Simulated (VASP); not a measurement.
# ScOs2 (P6_3/mmc) in VASP: single point with LDA

Aim: the single point of ScOs2 with LDA.

Program: VASP 6.6.1. These are calculated values, not measurements. Logs are shortened: lines on timing, memory, paths and dates and some standing lists are left out, and cuts for length are marked.

### 1 The cell of the first run

Symmetry: P6_3/mmc, No. 194, hexagonal system. Conventional cell: a = 5.135 Å, b = 5.135 Å, c = 8.375 Å, α = 90.00°, β = 90.00°, γ = 120.00°. Sc (site symmetry 3m) has 12 Os at 2.99 to 3.02 Å and 4 Sc at 3.06 to 3.17 Å within 3.9 Å. Os (site symmetry mm2) has 6 Os at 2.47 to 2.67 Å and 6 Sc at 2.99 to 3.01 Å within 3.3 Å. Os (site symmetry -3m) has 6 Os at 2.60 Å and 6 Sc at 3.02 Å within 3.4 Å.

### 2 Single point, LDA

INCAR

```
SYSTEM = ScOs2
PREC = Accurate ; ENCUT = 520
EDIFF = 1E-6 ; ISMEAR = 0
SIGMA = 0.1 ; LREAL = .False.
LASPH = .True. ; NELM = 100
ALGO = Fast ; ISIF = 2
LWAVE = .False. ; LCHARG = .True.
GGA = CA ; LELF = .True.
LVHAR = .True. ; NBANDS = 66
```

KPOINTS

```
regular mesh
0
Gamma
  6 6 2
  0 0 0
```

POSCAR

```
ScOs2
1.0
    5.1350791075      0.0000000000      0.0000000000
   -2.5675395537      4.4471089575      0.0000000000
    0.0000000000      0.0000000000      8.3745425603
Sc Os
4 8
Direct
    0.3333333333      0.6666666667      0.4328709903
    0.6666666667      0.3333333333      0.5671290097
    0.6666666667      0.3333333333      0.9328709903
    0.3333333333      0.6666666667      0.0671290097
    0.1731885419      0.3463770838      0.7500000000
    0.1731885419      0.8268114581      0.7500000000
    0.3463770838      0.1731885419      0.2500000000
    0.8268114581      0.6536229162      0.2500000000
    0.6536229162      0.8268114581      0.7500000000
    0.0000000000      0.0000000000      0.0000000000
    0.8268114581      0.1731885419      0.2500000000
    0.0000000000      0.0000000000      0.5000000000
```

Potentials or basis: VASP PAW LDA potentials, release 64 (Sc_sv, Os).

On the command line:

```sh
$ cat potpaw_LDA.64/Sc_sv/POTCAR potpaw_LDA.64/Os/POTCAR > POTCAR
$ mpirun -np 1 vasp_std > vasp.out
```

OUTCAR:

```text
SYSTEM = ScOs2
   PREC = Accurate
   ENCUT = 520
   EDIFF = 1E-6
   ISMEAR = 0
   LREAL = .False.
   LASPH = .True.
   NELM = 100
   ISIF = 2
   GGA = CA

 ion  position               nearest neighbor table
   1  0.333  0.667  0.433-   7 2.99   8 2.99  11 2.99  11 2.99   7 2.99   8 2.99   6 3.01   5 3.01
                             9 3.01  12 3.02  12 3.02  12 3.02   4 3.06   2 3.17   2 3.17   2 3.17
   2  0.667  0.333  0.567-   9 2.99   5 2.99   6 2.99   6 2.99   9 2.99   5 2.99  11 3.01   8 3.01
                             7 3.01  12 3.02  12 3.02  12 3.02   3 3.06   1 3.17   1 3.17   1 3.17
   3  0.667  0.333  0.933-   9 2.99   5 2.99   6 2.99   6 2.99   9 2.99   5 2.99  11 3.01   8 3.01
                             7 3.01  10 3.02  10 3.02  10 3.02   2 3.06   4 3.17   4 3.17   4 3.17
   4  0.333  0.667  0.067-   7 2.99   8 2.99  11 2.99  11 2.99   7 2.99   8 2.99   6 3.01   5 3.01
                             9 3.01  10 3.02  10 3.02  10 3.02   1 3.06   3 3.17   3 3.17   3 3.17
   5  0.173  0.346  0.750-   6 2.47   9 2.47  10 2.60  12 2.60   6 2.67   9 2.67   3 2.99   2 2.99
                             2 2.99   3 2.99   1 3.01   4 3.01
   6  0.173  0.827  0.750-   5 2.47   9 2.47  10 2.60  12 2.60   5 2.67   9 2.67   2 2.99   3 2.99
                             3 2.99   2 2.99   4 3.01   1 3.01
   7  0.346  0.173  0.250-   8 2.47  11 2.47  10 2.60  12 2.60   8 2.67  11 2.67   1 2.99   4 2.99
                             1 2.99   4 2.99   3 3.01   2 3.01
   8  0.827  0.654  0.250-  11 2.47   7 2.47  10 2.60  12 2.60  11 2.67   7 2.67   4 2.99   1 2.99
                             1 2.99   4 2.99   3 3.01   2 3.01
   9  0.654  0.827  0.750-   5 2.47   6 2.47  10 2.60  12 2.60   5 2.67   6 2.67   2 2.99   3 2.99
                             2 2.99   3 2.99   1 3.01   4 3.01
  10  0.000  0.000  0.000-   5 2.60   8 2.60   6 2.60  11 2.60   9 2.60   7 2.60   3 3.02   4 3.02
                             4 3.02   3 3.02   3 3.02   4 3.02
  11  0.827  0.173  0.250-   8 2.47   7 2.47  10 2.60  12 2.60   8 2.67   7 2.67   4 2.99   1 2.99
                             1 2.99   4 2.99   3 3.01   2 3.01
  12  0.000  0.000  0.500-   5 2.60   8 2.60   6 2.60  11 2.60   9 2.60   7 2.60   1 3.02   2 3.02
                             1 3.02   2 3.02   2 3.02   1 3.02

  LATTYP: Found a hexagonal cell.
 ALAT       =     5.1350791075
 C/A-ratio  =     1.6308497659

  Lattice vectors:

 A1 = (   5.1350791075,   0.0000000000,   0.0000000000)
 A2 = (  -2.5675395537,   4.4471089575,   0.0000000000)
 A3 = (   0.0000000000,   0.0000000000,   8.3745425603)

Analysis of symmetry for initial positions (statically):
=====================================================================
 Subroutine PRICEL returns:
 Original cell was already a primitive cell.

 Routine SETGRP: Setting up the symmetry group for a
 hexagonal supercell.

 Subroutine GETGRP returns: Found 24 space group operations
 (whereof 12 operations were pure point group operations)
 out of a pool of 24 trial point group operations.

The static configuration has the point symmetry D_3d.
 The point group associated with its full space group is D_6h.

Analysis of symmetry for dynamics (positions and initial velocities):
=====================================================================
 Subroutine PRICEL returns:
 Original cell was already a primitive cell.

 Routine SETGRP: Setting up the symmetry group for a
 hexagonal supercell.

 Subroutine GETGRP returns: Found 24 space group operations
 (whereof 12 operations were pure point group operations)
 out of a pool of 24 trial point group operations.

The dynamic configuration has the point symmetry D_3d.
 The point group associated with its full space group is D_6h.

 Subroutine INISYM returns: Found 24 space group operations
 (whereof 12 operations are pure point group operations),
 and found     1 'primitive' translations

----------------------------------------------------------------------------------------

                                     Primitive cell

  volume of cell :     191.2432

  direct lattice vectors                    reciprocal lattice vectors
     5.135079108  0.000000000  0.000000000     0.194738967  0.112432595  0.000000000
    -2.567539554  4.447108958  0.000000000     0.000000000  0.224865190  0.000000000
     0.000000000  0.000000000  8.374542560     0.000000000  0.000000000  0.119409507

  length of vectors
     5.135079108  5.135079107  8.374542560     0.224865190  0.224865190  0.119409507

  position of ions in fractional coordinates (direct lattice)
     0.333333333  0.666666667  0.432870990
     0.666666667  0.333333333  0.567129010
     0.666666667  0.333333333  0.932870990
     0.333333333  0.666666667  0.067129010
     0.173188542  0.346377084  0.750000000
     0.173188542  0.826811458  0.750000000
     0.346377084  0.173188542  0.250000000
     0.826811458  0.653622916  0.250000000
     0.653622916  0.826811458  0.750000000
     0.000000000  0.000000000  0.000000000
     0.826811458  0.173188542  0.250000000
     0.000000000  0.000000000  0.500000000

  ion indices of the primitive-cell ions
   primitive index   ion index
                 1           1
                 2           2
                 3           3
                 4           4
                 5           5
                 6           6
                 7           7
                 8           8
                 9           9
                10          10
                11          11
                12          12

----------------------------------------------------------------------------------------

 KPOINTS: regular mesh

Automatic generation of k-mesh.
 Grid dimensions read from file:
 generate k-points for:    6    6    2

 Generating k-lattice:

  Cartesian coordinates                     Fractional coordinates (reciprocal lattice)
     0.032456494  0.018738766  0.000000000     0.166666667  0.000000000  0.000000000
     0.000000000  0.037477532  0.000000000     0.000000000  0.166666667  0.000000000
     0.000000000  0.000000000  0.059704754     0.000000000  0.000000000  0.500000000

  Length of vectors
     0.037477532  0.037477532  0.059704754

  Shift w.r.t. Gamma in fractional coordinates (k-lattice)
     0.000000000  0.000000000  0.000000000

 Subroutine IBZKPT returns following result:
 ===========================================

 Found     14 irreducible k-points:

 Following reciprocal coordinates:
            Coordinates               Weight
  0.000000  0.000000  0.000000      1.000000
  0.166667  0.000000  0.000000      6.000000
  0.333333  0.000000  0.000000      6.000000
  0.500000  0.000000  0.000000      3.000000
  0.166667  0.166667  0.000000      6.000000
  0.333333  0.166667  0.000000     12.000000
  0.333333  0.333333  0.000000      2.000000
  0.000000  0.000000  0.500000      1.000000
  0.166667  0.000000  0.500000      6.000000
  0.333333  0.000000  0.500000      6.000000
  0.500000  0.000000  0.500000      3.000000
  0.166667  0.166667  0.500000      6.000000
  0.333333  0.166667  0.500000     12.000000
  0.333333  0.333333  0.500000      2.000000
   k-points           NKPTS =     14   k-points in BZ     NKDIM =     14   number of bands    NBANDS=     66
   number of dos      NEDOS =    301   number of ions     NIONS =     12
   total plane-waves  NPLWV = 102400
   dimension x,y,z NGX =    40 NGY =   40 NGZ =   64
   dimension x,y,z NGXF=    80 NGYF=   80 NGZF=  128
   ions per type =               4   8
   NGX,Y,Z   is equivalent  to a cutoff of  12.95, 12.95, 12.70 a.u.
   NGXF,Y,Z  is equivalent  to a cutoff of  25.90, 25.90, 25.41 a.u.
 SYSTEM =  ScOs2
   PREC   = accura    normal or accurate (medium, high low for compatibility)
   ISTART =      0    job   : 0-new  1-cont  2-samecut
   ICHARG =      2    charge: 1-file 2-atom 10-const
   ISPIN  =      1    spin polarized calculation?
   LNONCOLLINEAR =      F non collinear calculations
   LSORBIT =      F    spin-orbit coupling
   LASPH  =      T    aspherical Exc in radial PAW
   ENCUT  =  520.0 eV  38.22 Ry    6.18 a.u.   9.55  9.55 15.57*2*pi/ulx,y,z
   NELM   =    100;   NELMIN=  2; NELMDL= -5     # of ELM steps
   EDIFF  = 0.1E-05   stopping-criterion for ELM
   LREAL  =      F    real-space projection
   EDIFFG = 0.1E-04   stopping-criterion for IOM
   NSW    =      0    number of steps for IOM
   IBRION =     -1    ionic relax: 0-MD 1-quasi-New 2-CG
   NFREE  =      0    steps in history (QN), initial steepest desc. (CG)
   ISIF   =      2    stress and relaxation
   ISYM   =      2    0-nonsym 1-usesym 2-fastsym
   POTIM  = 0.5000    time-step for ionic-motion
   TEBEG  =    0.0;   TEEND  =   0.0 temperature during run
   PSTRESS=    0.0 pullay stress
   NELECT =     108.0000    total number of electrons
   NUPDOWN=      -1.0000    fix difference up-down
   EMIN   =  10.00;   EMAX   =-10.00  energy-range for DOS
   EFERMI =   0.00;   METHOD = LEGACY
   ISMEAR =     0;   SIGMA  =   0.10  broadening in eV -4-tet -1-fermi 0-gaus
   EFERMI_NEDOS =   21; number of points for ismear=-14 and -15
   IALGO  =     68    algorithm
   IMIX   =      4    mixing-type and parameters
     AMIX     =   0.40;   BMIX     =  1.00
     AMIX_MAG =   1.60;   BMIX_MAG =  1.00
  volume/ion in A,a.u.               =      15.94       107.55
  Fermi-wavevector in a.u.,A,eV,Ry     =   1.353175  2.557131 24.913404  1.831084
  Thomas-Fermi vector in A             =   2.480453
   LORBIT       =      0    0 simple, 1 ext, 2 COOP (PROOUT), +10 PAW based schemes
   GGA     = CA    functional components
   LHFCALC =     F    Hartree Fock is set to
   AEXX    =    0.0000 exact exchange contribution
   IVDW    =     0    specifies the selected vdW correction
   LEPSILON=     F    determine dielectric tensor
   LRPA    =     F    only Hartree local field effects (RPA)
 non-spin polarized calculation
 RMM-DIIS sequential band-by-band and
 Gauss-broadening in eV      SIGMA  =   0.10
  energy-cutoff  :      520.00
  volume of cell :      191.24
 maximum number of plane-waves:      5215
 NGX is ok and might be reduce to    40
   NGX = 19   NGY = 19   NGZ = 31

 number of electron     108.0000010 magnetization

 Free energy of the ion-electron system (eV)
  ---------------------------------------------------
  ext. energy  EPLUGINS =         0.00000000
  ---------------------------------------------------
  free energy    TOTEN  =      -132.82748567 eV

  energy without entropy =     -132.77994496  energy(sigma->0) =     -132.80371532

 E-fermi :   7.2832     XC(G=0): -12.9191

 val. band max:        7.2706647444   @ k =   0.0000   0.0000   0.5000
 cond. band min:       7.3532022361   @ k =   0.1667   0.0000   0.0000
 fundamental gap:      0.0825374917
 Fermi energy:         7.2832446144

 k-point     1 :       0.0000    0.0000    0.0000
  band No.  band energies     occupation
      1     -41.2545      2.00000
      2     -41.2304      2.00000
      3     -41.2077      2.00000
      4     -41.1845      2.00000
      5     -20.3648      2.00000
      6     -20.3590      2.00000
[... 58 lines left out ...]
     65       9.3944      0.00000
     66      10.2505      0.00000

 k-point     2 :       0.1667    0.0000    0.0000
  band No.  band energies     occupation
      1     -41.2515      2.00000
      2     -41.2277      2.00000
      3     -41.2103      2.00000
      4     -41.1872      2.00000
      5     -20.3725      2.00000
      6     -20.3664      2.00000
[... 817 lines left out ...]
     65       9.3925      0.00000
     66       9.6302      0.00000

 k-point    14 :       0.3333    0.3333    0.5000
  band No.  band energies     occupation
      1     -41.2302      2.00000
      2     -41.2302      2.00000
      3     -41.2076      2.00000
      4     -41.2076      2.00000
      5     -20.3733      2.00000
      6     -20.3733      2.00000
[... 58 lines left out ...]
     65       9.4930      0.00000
     66       9.7945      0.00000

------------------------ aborting loop because EDIFF is reached ----------------------------------------

  FORCE on cell =-STRESS in cart. coord.  units (eV):
  Direction    XX          YY          ZZ          XY          YZ          ZX
  --------------------------------------------------------------------------------------
  -------------------------------------------------------------------------------------
  Total        0.4811589      0.4811589      0.6341676      0.0000000      0.0000000     -0.0000000
  in kB        4.0310026      4.0310026      5.3128628      0.0000000      0.0000000     -0.0000000
  external PRESSURE =       4.4582893 kB  Pullay stress =       0.0000000 kB

 VOLUME and BASIS-vectors are now :
 -----------------------------------------------------------------------------
  energy-cutoff  :      520.00
  volume of cell :      191.24
      direct lattice vectors                 reciprocal lattice vectors
     5.135079108  0.000000000  0.000000000     0.194738967  0.112432595  0.000000000
    -2.567539554  4.447108958  0.000000000     0.000000000  0.224865190  0.000000000
     0.000000000  0.000000000  8.374542560     0.000000000  0.000000000  0.119409507

 POSITION                                       TOTAL-FORCE (eV/Angst)
 -----------------------------------------------------------------------------------
     -0.00000      2.96474      3.62510        -0.000000     -0.000000     -0.003645
      2.56754      1.48237      4.74945         0.000000     -0.000000      0.003645
      2.56754      1.48237      7.81237        -0.000000     -0.000000     -0.003645
     -0.00000      2.96474      0.56217        -0.000000     -0.000000      0.003645
      0.00000      1.54038      6.28091         0.000000      0.070944     -0.000000
     -1.23353      3.67692      6.28091         0.061439     -0.035472     -0.000000
      1.33401      0.77019      2.09364         0.061439      0.035472     -0.000000
      2.56754      2.90673      2.09364        -0.000000     -0.070944     -0.000000
      1.23353      3.67692      6.28091        -0.061439     -0.035472     -0.000000
      0.00000      0.00000      0.00000        -0.000000     -0.000000     -0.000000
      3.80107      0.77019      2.09364        -0.061439      0.035472     -0.000000
      0.00000      0.00000      4.18727         0.000000     -0.000000     -0.000000
 -----------------------------------------------------------------------------------
    total drift:                               -0.000000      0.000000     -0.000000

  FREE ENERGIE OF THE ION-ELECTRON SYSTEM (eV)
  ---------------------------------------------------
  free  energy   TOTEN  =      -132.8274856738 eV

  energy  without entropy=     -132.7799449597  energy(sigma->0) =     -132.80371532
```

It took 5.7 min on 1 thread of AMD EPYC 9R45 (Zen 5), shared host; peak memory 0.29 GiB.

What came out:

- Free energy: -132.8275 eV
- Pressure: 0.4 GPa
- Largest force: 0.071 eV/Å
- Band gap on the k mesh: zero (band 54 reaches 7.65 eV, above the bottom of band 55 at 6.93 eV)

Forces on the atoms (eV/Å):
```
Sc   0.000  0.000 -0.004
Sc   0.000  0.000  0.004
Sc   0.000  0.000 -0.004
Sc   0.000  0.000  0.004
Os   0.000  0.071  0.000
Os   0.061 -0.035  0.000
Os   0.061  0.035  0.000
Os   0.000 -0.071  0.000
Os  -0.061 -0.035  0.000
Os   0.000  0.000  0.000
Os  -0.061  0.035  0.000
Os   0.000  0.000  0.000
```

Levels at points of the mesh, in eV from the Fermi level:
```
           k point  band 50  band 51  band 52  band 53  band 54  band 55  band 56  band 57  band 58  band 59
(0.00, 0.00, 0.00)    -0.11    -0.11     0.09     0.09     0.13     0.20     0.30     0.52     0.59     0.59
(0.50, 0.00, 0.00)    -1.95    -0.70    -0.01     0.16     0.20     0.27     0.39     0.43     0.55     0.63
(0.00, 0.00, 0.50)    -0.01    -0.01    -0.01     0.21     0.21     0.40     0.40     0.40     0.40     1.08
(0.50, 0.00, 0.50)    -0.95    -0.85    -0.85    -0.51    -0.51    -0.18    -0.18     0.50     0.50     1.13
```

Caveat: the k points lie up to 0.38 Å⁻¹ apart; spin-orbit coupling is left out, which moves the levels of the heavy elements.
